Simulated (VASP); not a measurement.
# NbAu2 (P6/mmm) in VASP: notebook, part 2 of 2

VASP 6.6.1. The steps go on from the part before.

## 3. Single point, r2SCAN

This run uses another cell than the first one, of 17.56 Å³/atom.

Contents of POSCAR:

```
NbAu2
1.0
    4.6918679631      0.0000000000      0.0000000000
   -2.3459339816      4.0632768473      0.0000000000
    0.0000000000      0.0000000000      2.7634340700
Nb Au
1 2
Direct
    0.0000000000      0.0000000000      0.0000000000
    0.3333333333      0.6666666667      0.5000000000
    0.6666666667      0.3333333333      0.5000000000
```

Contents of INCAR.step1:

```
SYSTEM = NbAu2
PREC = Accurate
ENCUT = 520
ISMEAR = -1
SIGMA = 0.1
LREAL = .False.
LASPH = .True.
NELM = 100
NBANDS = 24
GGA = PE
ALGO = Normal
EDIFF = 1E-4
LWAVE = .True.
LCHARG = .False.
```

Contents of INCAR.step2:

```
SYSTEM = NbAu2
PREC = Accurate
ENCUT = 520
EDIFF = 1E-6
ISMEAR = -1
SIGMA = 0.1
LREAL = .False.
LASPH = .True.
NELM = 100
ALGO = Normal
ISIF = 2
LWAVE = .False.
LCHARG = .False.
METAGGA = R2SCAN
LMIXTAU = .True.
NBANDS = 24
ISTART = 1
```

Contents of KPOINTS:

```
regular mesh
0
Gamma
  8 8 12
  0 0 0
```

Potentials or basis: VASP PAW PBE potentials, release 64 (Nb_sv, Au).

On the command line:

```bash
cat potpaw_PBE.64/Nb_sv/POTCAR potpaw_PBE.64/Au/POTCAR > POTCAR
cp INCAR.step1 INCAR
mpirun -np 1 vasp_std > vasp.out
cp INCAR.step2 INCAR
mpirun -np 1 vasp_std > vasp.out
```

OUTCAR:

```text
SYSTEM = NbAu2
   PREC = Accurate
   ENCUT = 520
   EDIFF = 1E-6
   ISMEAR = -1
   LREAL = .False.
   LASPH = .True.
   NELM = 100
   ISIF = 2
   METAGGA = R2SCAN
   ISTART = 1

 ion  position               nearest neighbor table
   1  0.000  0.000  0.000-   2 3.04   3 3.04   2 3.04   3 3.04   3 3.04   3 3.04   2 3.04   2 3.04
                             3 3.04   3 3.04   2 3.04   2 3.04
   2  0.333  0.667  0.500-   3 2.71   3 2.71   3 2.71   1 3.04   1 3.04   1 3.04   1 3.04   1 3.04
                             1 3.04
   3  0.667  0.333  0.500-   2 2.71   2 2.71   2 2.71   1 3.04   1 3.04   1 3.04   1 3.04   1 3.04
                             1 3.04

  LATTYP: Found a hexagonal cell.
 ALAT       =     4.6918679631
 C/A-ratio  =     0.5889837676

  Lattice vectors:

 A1 = (   4.6918679631,   0.0000000000,   0.0000000000)
 A2 = (  -2.3459339816,   4.0632768473,   0.0000000000)
 A3 = (   0.0000000000,   0.0000000000,   2.7634340700)

Analysis of symmetry for initial positions (statically):
=====================================================================
 Subroutine PRICEL returns:
[... 167 lines left out ...]
  ext. energy  EPLUGINS =         0.00000000
  ---------------------------------------------------
  free energy    TOTEN  =      -126.52405056 eV

  energy without entropy =     -126.48386006  energy(sigma->0) =     -126.50395531

 E-fermi :  10.5536     XC(G=0): -13.6365

 val. band max:       10.5438477828   @ k =   0.1250   0.1250   0.2500
 cond. band min:      10.5658575838   @ k =   0.2500   0.0000   0.2500
 fundamental gap:      0.0220098011
 Fermi energy:        10.5536448381

 k-point     1 :       0.0000    0.0000    0.0000
  band No.  band energies     occupation
      1     -47.0429      2.00000
      2     -22.4503      2.00000
      3     -22.4503      2.00000
      4     -21.4944      2.00000
      5       0.6851      2.00000
      6       3.1540      2.00000
[... 637 lines left out ...]
     23      16.1023      0.00000
     24      20.7393      0.00000

 [... further k-points ...]
[... 5 lines left out ...]
  --------------------------------------------------------------------------------------
  -------------------------------------------------------------------------------------
  Total       -1.1865791     -1.1865791     -1.1869364      0.0000000      0.0000000      0.0000000
  in kB      -36.0857699    -36.0857699    -36.0966372      0.0000000      0.0000000      0.0000000
  external PRESSURE =     -36.0893923 kB  Pullay stress =       0.0000000 kB

 VOLUME and BASIS-vectors are now :
 -----------------------------------------------------------------------------
  energy-cutoff  :      520.00
  volume of cell :       52.68
      direct lattice vectors                 reciprocal lattice vectors
     4.691867963  0.000000000  0.000000000     0.213134728  0.123053392  0.000000000
    -2.345933982  4.063276847  0.000000000     0.000000000  0.246106785  0.000000000
     0.000000000  0.000000000  2.763434070     0.000000000  0.000000000  0.361868593

 POSITION                                       TOTAL-FORCE (eV/Angst)
 -----------------------------------------------------------------------------------
      0.00000      0.00000      0.00000        -0.000000      0.000000      0.000000
     -0.00000      2.70885      1.38172         0.000000     -0.000000      0.000000
      2.34593      1.35443      1.38172        -0.000000      0.000000      0.000000
 -----------------------------------------------------------------------------------
    total drift:                                0.000000      0.000000     -0.000000

  FREE ENERGIE OF THE ION-ELECTRON SYSTEM (eV)
  ---------------------------------------------------
  free  energy   TOTEN  =      -126.5240505604 eV

  energy  without entropy=     -126.4838600595  energy(sigma->0) =     -126.50395531
```

OSZICAR.step1:

```text
N       E                     dE             d eps       ncg     rms          rms(c)
DAV:   1     0.287816007388E+03    0.28782E+03   -0.18437E+04  3360   0.144E+03
DAV:   2    -0.762761674553E+01   -0.29544E+03   -0.28548E+03  3944   0.429E+02
DAV:   3    -0.185481894989E+02   -0.10921E+02   -0.10682E+02  5264   0.715E+01
DAV:   4    -0.189027470484E+02   -0.35456E+00   -0.35322E+00  4496   0.118E+01
DAV:   5    -0.189119084121E+02   -0.91614E-02   -0.91585E-02  5072   0.176E+00    0.138E+01
DAV:   6    -0.173792761635E+02    0.15326E+01   -0.45023E+00  3640   0.174E+01    0.893E+00
DAV:   7    -0.171728454784E+02    0.20643E+00   -0.10059E+00  4800   0.794E+00    0.410E+00
DAV:   8    -0.171187877040E+02    0.54058E-01   -0.20353E-01  3624   0.368E+00    0.244E+00
DAV:   9    -0.171152000308E+02    0.35877E-02   -0.17686E-02  4400   0.111E+00    0.287E-01
DAV:  10    -0.171147287141E+02    0.47132E-03   -0.13153E-03  4880   0.294E-01    0.950E-02
DAV:  11    -0.171147541777E+02   -0.25464E-04   -0.10288E-04  2320   0.802E-02
   1 F= -.17114754E+02 E0= -.17094067E+02  d E =-.413751E-01
```

It took 3.2 min on 1 thread of Intel Xeon Platinum 8488C (Sapphire Rapids), shared host; peak memory 0.24 GiB.

What came out:

```yaml
Free_energy: -126.5241 eV
Pressure: -3.6 GPa
Band_gap_on_the_k_mesh: zero (an odd number of electrons rules out a gap without spin polarisation)
```

Caveat: the cell stands under tension; the PAW data sets were made with another functional, which shifts forces and pressure a little; spin-orbit coupling is left out, which moves the levels of the heavy elements.

## 4. Single point, r2SCAN

This run uses another cell than the first one, of 17.91 Å³/atom.

Contents of POSCAR:

```
NbAu2
1.0
    4.7223354903      0.0000000029      0.0000000000
   -2.3611677476      4.0896624983      0.0000000000
    0.0000000000      0.0000000000      2.7813789500
Nb Au
1 2
Direct
    0.0000000000      0.0000000000      0.0000000000
    0.3333333333      0.6666666667      0.5000000000
    0.6666666667      0.3333333333      0.5000000000
```

Contents of INCAR.step1:

```
  PREC = Accurate
  ENCUT = 520
  ISMEAR = -1
  SIGMA = 0.1
  LREAL = False
  LASPH = True
  NELM = 100
  NBANDS = 24
  GGA = PE
  ALGO = Normal
  EDIFF = 1E-4
  LWAVE = True
  LCHARG = False
```

Contents of INCAR.step2:

```
  PREC = Accurate
  ENCUT = 520
  EDIFF = 1E-7
  ISMEAR = -1
  SIGMA = 0.1
  LREAL = False
  LASPH = True
  NELM = 100
  ALGO = Normal
  ISIF = 2
  LWAVE = False
  LCHARG = False
  METAGGA = R2SCAN
  LMIXTAU = True
  NBANDS = 24
  ISTART = 1
```

Contents of KPOINTS:

```
Automatic mesh
0
Gamma
  8 8 12
```

On the command line:

```bash
cat potpaw_PBE.64/Nb_sv/POTCAR potpaw_PBE.64/Au/POTCAR > POTCAR
cp INCAR.step1 INCAR
mpirun -np 1 vasp_std > vasp.out
cp INCAR.step2 INCAR
mpirun -np 1 vasp_std > vasp.out
```

It took 3.2 min on 1 thread of Intel Xeon Platinum 8488C (Sapphire Rapids), shared host; peak memory 0.24 GiB.

The run converged. Its results:

```yaml
Free_energy: -126.4906 eV
Pressure: -6.8 GPa
Band_gap_on_the_k_mesh: zero (an odd number of electrons rules out a gap without spin polarisation)
```

Levels at points of the mesh, in eV from the Fermi level:
```tsv
k point	band 14	band 15	band 16	band 17	band 18	band 19	band 20	band 21	band 22	band 23
(0.00, 0.00, 0.00)	-3.46	-3.46	-2.48	-2.02	-2.02	2.64	2.75	2.75	5.91	5.91
(0.50, 0.00, 0.00)	-3.62	-3.22	-2.95	-2.29	-0.62	0.60	0.67	2.46	2.81	5.54
(0.00, 0.00, 0.50)	-3.12	-2.03	0.07	0.07	0.20	1.61	1.61	5.73	5.74	6.23
(0.50, 0.00, 0.50)	-3.22	-2.30	-1.13	-0.78	0.61	0.76	1.25	2.60	4.23	6.30
```

Caveat: the cell stands under tension; the PAW data sets were made with another functional, which shifts forces and pressure a little; spin-orbit coupling is left out, which moves the levels of the heavy elements.

## 5. Relaxation of the atoms, r2SCAN

This run uses another cell than the first one, of 17.91 Å³/atom.

Contents of POSCAR:

```
NbAu2
1.0
    4.7223354900      0.0000000000      0.0000000000
   -2.3611677500      4.0896625000      0.0000000000
    0.0000000000      0.0000000000      2.7813789500
Nb Au
1 2
Direct
    0.0000000000      0.0000000000      0.0000000000
    0.3333333300      0.6666666700      0.5000000000
    0.6666666700      0.3333333300      0.5000000000
```

Contents of INCAR.step1:

```
SYSTEM = NbAu2
ALGO     = Normal         ! electronic algorithm
EDIFF    = 1E-4           ! SCF threshold, eV
ENCUT    = 520            ! plane-wave cutoff, eV
GGA      = PE             ! functional
ISMEAR   = -1             ! smearing method
LASPH    = .TRUE.         ! aspherical terms in the spheres
LCHARG   = .FALSE.        ! write CHGCAR
LREAL    = .FALSE.        ! projectors in reciprocal space
LWAVE    = .TRUE.         ! write WAVECAR
NELM     = 60             ! most SCF steps
PREC     = Accurate       ! precision mode
SIGMA    = 0.1            ! smearing width, eV
```

Contents of INCAR.step2:

```
SYSTEM = NbAu2
ALGO     = Normal         ! electronic algorithm
EDIFF    = 1E-6           ! SCF threshold, eV
EDIFFG   = -0.01          ! ionic threshold
ENCUT    = 520            ! plane-wave cutoff, eV
IBRION   = 2              ! ionic algorithm
ISIF     = 2              ! what is computed and relaxed
ISMEAR   = -1             ! smearing method
ISTART   = 1            
LASPH    = .TRUE.         ! aspherical terms in the spheres
LCHARG   = .FALSE.        ! write CHGCAR
LMIXTAU  = .TRUE.       
LREAL    = .FALSE.        ! projectors in reciprocal space
LWAVE    = .FALSE.        ! write WAVECAR
METAGGA  = R2SCAN         ! meta-GGA
NELM     = 60             ! most SCF steps
NSW      = 50             ! ionic steps
PREC     = Accurate       ! precision mode
SIGMA    = 0.1            ! smearing width, eV
```

Contents of KPOINTS:

```
k-points
0
G
  8 8 12
  0 0 0
```

On the command line:

```bash
cat potpaw_PBE.64/Nb_sv/POTCAR potpaw_PBE.64/Au/POTCAR > POTCAR
cp INCAR.step1 INCAR
mpirun -np 1 vasp_std > vasp.out
cp INCAR.step2 INCAR
mpirun -np 1 vasp_std > vasp.out
```

Wall time 8.9 min (1 thread of Oxide Virtual Turin-like, shared host); peak memory 0.21 GiB.

The run converged. Its results:

```yaml
Free_energy: -126.4906 eV
Pressure_after_relaxing: -6.8 GPa
Band_gap_on_the_k_mesh: zero (an odd number of electrons rules out a gap without spin polarisation)
```

Final structure:
```cif
data_structure
_symmetry_space_group_name_H-M 'P 1'
_symmetry_Int_Tables_number 1
_cell_length_a 4.7223
_cell_length_b 4.7223
_cell_length_c 2.7814
_cell_angle_alpha 90.000
_cell_angle_beta 90.000
_cell_angle_gamma 120.000
_cell_volume 53.72
loop_
_atom_site_label
_atom_site_type_symbol
_atom_site_fract_x
_atom_site_fract_y
_atom_site_fract_z
_atom_site_occupancy
Nb1 Nb 0.00000 0.00000 0.00000 1
Au1 Au 0.33333 0.66667 0.50000 1
Au2 Au 0.66667 0.33333 0.50000 1
```

Levels at points of the mesh, in eV from the Fermi level:
```tsv
k point	band 14	band 15	band 16	band 17	band 18	band 19	band 20	band 21
(0.00, 0.00, 0.00)	-3.46	-3.46	-2.48	-2.02	-2.02	2.64	2.75	2.75
(0.50, 0.00, 0.00)	-3.62	-3.22	-2.95	-2.29	-0.62	0.60	0.67	2.46
(0.00, 0.00, 0.50)	-3.12	-2.03	0.07	0.07	0.20	1.61	1.61	5.74
(0.50, 0.00, 0.50)	-3.22	-2.30	-1.13	-0.78	0.61	0.76	1.25	2.60
```

Caveat: the PAW data sets were made with another functional, which shifts forces and pressure a little; spin-orbit coupling is left out, which moves the levels of the heavy elements.

## 6. Overview

```csv
task,cell,gap on the mesh (eV),pressure (GPa)
single point,"a = 4.661, b = 4.661, c = 2.745 Å, angles 90.0, 90.0, 120.0°, 3 atoms",none,0.1
single point,"a = 4.692, b = 4.692, c = 2.763 Å, angles 90.0, 90.0, 120.0°, 3 atoms",none,-3.6
single point,"a = 4.722, b = 4.722, c = 2.781 Å, angles 90.0, 90.0, 120.0°, 3 atoms",none,-6.8
relaxation of the atoms,"atoms relaxed from a = 4.722, b = 4.722, c = 2.781 Å, angles 90.0, 90.0, 120.0°, 3 atoms",none,-6.8
```

Alike in all rows: level r2SCAN; potentials or basis VASP PAW PBE potentials, release 64 (Nb_sv, Au); no spin polarisation; k mesh 8 × 8 × 12; cutoff (eV) 520; smearing fermi-dirac 0.1 eV.

Caveats: the PAW data sets were made with another functional, which shifts forces and pressure a little; spin-orbit coupling is left out, which moves the levels of the heavy elements; the cell stands under tension (at least some runs).

Total energies depend on the potentials used, so only differences within one code and one set of settings carry meaning.

The gap in the log of VASP goes by the Fermi energy; the results here count the filled bands.